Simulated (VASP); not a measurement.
# Ti3InC (P4/mmm) in VASP: further runs, part 2 of 3

VASP 6.6.1. Earlier steps stand in the parts before.

### 3 Single point, PBEsol (15.40 Å³/atom)

File INCAR:

```
SYSTEM = Ti3InC
PREC = Accurate ; ENCUT = 520
EDIFF = 1E-6 ; ISMEAR = 0
SIGMA = 0.15 ; LREAL = .FALSE.
LASPH = .TRUE. ; NELM = 100
ALGO = Normal ; ISIF = 2
LWAVE = .FALSE. ; LCHARG = .TRUE.
GGA = PS ; LELF = .TRUE.
LVHAR = .TRUE. ; NBANDS = 34
```

File KPOINTS:

```
regular mesh
0
G
  10 10 10
  0 0 0
```

File POSCAR:

```
Ti3InC
1.0
    4.1690310241      0.0000000000      0.0000000000
    0.0000000000      4.1690310241      0.0000000000
    0.0000000000      0.0000000000      4.4295954631
Ti In C
3 1 1
Direct
    0.5000000000      0.5000000000      0.0000000000
    0.5000000000      0.0000000000      0.5000000000
    0.0000000000      0.5000000000      0.5000000000
    0.0000000000      0.0000000000      0.0000000000
    0.5000000000      0.5000000000      0.5000000000
```

Potentials or basis: VASP PAW PBE potentials, release 64 (Ti_sv, In_d, C).

The run is started by

```bash
$ cat potpaw_PBE.64/Ti_sv/POTCAR potpaw_PBE.64/In_d/POTCAR potpaw_PBE.64/C/POTCAR > POTCAR
$ mpirun -np 1 vasp_std > vasp.out
```

OUTCAR:

```text
SYSTEM = Ti3InC
   PREC = Accurate
   ENCUT = 520
   EDIFF = 1E-6
   ISMEAR = 0
   LREAL = .FALSE.
   LASPH = .TRUE.
   NELM = 100
   ISIF = 2
   GGA = PS

 ion  position               nearest neighbor table
   1  0.500  0.500  0.000-   5 2.21   5 2.21   4 2.95   4 2.95   4 2.95   4 2.95
   2  0.500  0.000  0.500-   5 2.08   5 2.08   4 3.04   4 3.04   4 3.04   4 3.04
   3  0.000  0.500  0.500-   5 2.08   5 2.08   4 3.04   4 3.04   4 3.04   4 3.04
   4  0.000  0.000  0.000-   1 2.95   1 2.95   1 2.95   1 2.95   3 3.04   2 3.04   3 3.04   3 3.04
                             3 3.04   2 3.04   2 3.04   2 3.04
   5  0.500  0.500  0.500-   2 2.08   3 2.08   2 2.08   3 2.08   1 2.21   1 2.21

  LATTYP: Found a simple tetragonal cell.
 ALAT       =     4.1690310241
 C/A-ratio  =     1.0625000000

  Lattice vectors:

 A1 = (   4.1690310241,   0.0000000000,   0.0000000000)
 A2 = (   0.0000000000,   4.1690310241,   0.0000000000)
 A3 = (   0.0000000000,   0.0000000000,   4.4295954631)

Analysis of symmetry for initial positions (statically):
=====================================================================
 Subroutine PRICEL returns:
 Original cell was already a primitive cell.

 Routine SETGRP: Setting up the symmetry group for a
 simple tetragonal supercell.

 Subroutine GETGRP returns: Found 16 space group operations
 (whereof 16 operations were pure point group operations)
 out of a pool of 16 trial point group operations.

The static configuration has the point symmetry D_4h.

Analysis of symmetry for dynamics (positions and initial velocities):
=====================================================================
 Subroutine PRICEL returns:
 Original cell was already a primitive cell.

 Routine SETGRP: Setting up the symmetry group for a
 simple tetragonal supercell.

 Subroutine GETGRP returns: Found 16 space group operations
 (whereof 16 operations were pure point group operations)
 out of a pool of 16 trial point group operations.

[... 128 lines left out ...]
  Fermi-wavevector in a.u.,A,eV,Ry     =   1.445513  2.731624 28.429482  2.089508
  Thomas-Fermi vector in A             =   2.563686
   LORBIT       =      0    0 simple, 1 ext, 2 COOP (PROOUT), +10 PAW based schemes
   GGA     = PS    functional components
   LHFCALC =     F    Hartree Fock is set to
   AEXX    =    0.0000 exact exchange contribution
   IVDW    =     0    specifies the selected vdW correction
   LEPSILON=     F    determine dielectric tensor
   LRPA    =     F    only Hartree local field effects (RPA)
 non-spin polarized calculation
 Gauss-broadening in eV      SIGMA  =   0.15
  energy-cutoff  :      520.00
  volume of cell :       76.99
 maximum number of plane-waves:      2092
 NGX is ok and might be reduce to    32
   NGX = 15   NGY = 15   NGZ = 17

 number of electron      52.9999999 magnetization

 Free energy of the ion-electron system (eV)
  ---------------------------------------------------
  ext. energy  EPLUGINS =         0.00000000
  ---------------------------------------------------
  free energy    TOTEN  =       -40.60761028 eV

  energy without entropy =      -40.56042442  energy(sigma->0) =      -40.58401735

 E-fermi :   8.9917     XC(G=0): -11.8423

 val. band max:        8.9901243451   @ k =   0.3000   0.3000   0.4000
 cond. band min:       8.9923264472   @ k =   0.4000   0.3000   0.3000
 fundamental gap:      0.0022021022
 Fermi energy:         8.9917320050

 k-point     1 :       0.0000    0.0000    0.0000
  band No.  band energies     occupation
      1     -47.8448      2.00000
      2     -47.7131      2.00000
      3     -47.6487      2.00000
      4     -24.3221      2.00000
      5     -24.3221      2.00000
      6     -24.3015      2.00000
[... 877 lines left out ...]
     33      11.4619      0.00000
     34      11.9866      0.00000

 [... further k-points ...]

------------------------ aborting loop because EDIFF is reached ----------------------------------------

  FORCE on cell =-STRESS in cart. coord.  units (eV):
  Direction    XX          YY          ZZ          XY          YZ          ZX
  --------------------------------------------------------------------------------------
  -------------------------------------------------------------------------------------
  Total       -0.5173062     -0.5173062     -6.1328839      0.0000000     -0.0000000      0.0000000
  in kB      -10.7652453    -10.7652453   -127.6265434      0.0000000     -0.0000000      0.0000000
  external PRESSURE =     -49.7190113 kB  Pullay stress =       0.0000000 kB

 VOLUME and BASIS-vectors are now :
 -----------------------------------------------------------------------------
  energy-cutoff  :      520.00
  volume of cell :       76.99
      direct lattice vectors                 reciprocal lattice vectors
     4.169031024  0.000000000  0.000000000     0.239863890  0.000000000  0.000000000
     0.000000000  4.169031024  0.000000000     0.000000000  0.239863890  0.000000000
     0.000000000  0.000000000  4.429595463     0.000000000  0.000000000  0.225754250

 POSITION                                       TOTAL-FORCE (eV/Angst)
 -----------------------------------------------------------------------------------
      2.08452      2.08452      0.00000         0.000000      0.000000      0.000000
      2.08452      0.00000      2.21480         0.000000      0.000000      0.000000
      0.00000      2.08452      2.21480         0.000000      0.000000      0.000000
      0.00000      0.00000      0.00000         0.000000      0.000000      0.000000
      2.08452      2.08452      2.21480         0.000000      0.000000      0.000000
 -----------------------------------------------------------------------------------
    total drift:                                0.000000     -0.000000     -0.000000

  FREE ENERGIE OF THE ION-ELECTRON SYSTEM (eV)
  ---------------------------------------------------
  free  energy   TOTEN  =       -40.6076102838 eV

  energy  without entropy=      -40.5604244175  energy(sigma->0) =      -40.58401735
```

stdout:

```text
POSCAR found type information on POSCAR TiInC
 POSCAR found :  3 types and       5 ions
 scaLAPACK will be used
 -----------------------------------------------------------------------------
|                                                                             |
|                                                                             |
|     You enforced a specific xc type in the INCAR file but a different       |
|     I HOPE YOU KNOW WHAT YOU ARE DOING!                                     |
|                                                                             |
 -----------------------------------------------------------------------------

 LDA part: xc-table for (Slater+PW92), standard interpolation
 POSCAR, INCAR and KPOINTS ok, starting setup
 FFT: planning ... GRIDC
 FFT: planning ... GRID_SOFT
 FFT: planning ... GRID
 WAVECAR not read
 entering main loop
```

It took 3.4 min on 1 thread of Intel Xeon Platinum 8488C (Sapphire Rapids), shared host; peak memory 0.4 GiB.

What came out:

| Quantity | Value |
| --- | --- |
| Free energy | -40.6076 eV |
| Pressure | -5.0 GPa |
| Band gap on the k mesh | zero (an odd number of electrons rules out a gap without spin polarisation) |

Stress tensor (GPa, compression positive):
```
 -1.08   0.00   0.00
  0.00  -1.08   0.00
  0.00   0.00 -12.76
```

Levels at points of the mesh, in eV from the Fermi level:
```csv
k point,band 23,band 24,band 25,band 26,band 27,band 28,band 29,band 30,band 31,band 32
"(0.00, 0.00, 0.00)",-1.50,-1.30,-1.27,-1.27,-1.26,1.27,1.50,1.50,1.79,2.16
"(0.50, 0.00, 0.00)",-2.44,-1.76,-1.40,-0.95,-0.25,0.67,0.95,1.17,1.35,1.58
"(0.50, 0.50, 0.00)",-2.31,-2.31,-1.73,0.12,0.12,0.41,0.41,1.21,1.40,1.82
"(0.00, 0.00, 0.50)",-2.22,-1.38,-1.38,-1.07,-0.32,0.22,0.91,1.51,1.53,1.53
"(0.50, 0.00, 0.50)",-2.28,-2.26,-1.47,0.08,0.25,0.32,0.54,1.00,1.31,1.74
"(0.50, 0.50, 0.50)",-1.68,-1.68,-1.52,0.02,0.02,0.41,0.41,0.58,0.70,1.62
```

Caveat: the stress differs along the axes, from -13 to -1 GPa; the PAW data sets were made with another functional, which shifts forces and pressure a little; spin-orbit coupling is left out, which moves the levels of the heavy elements.

(Continued in part 3 of 3.)
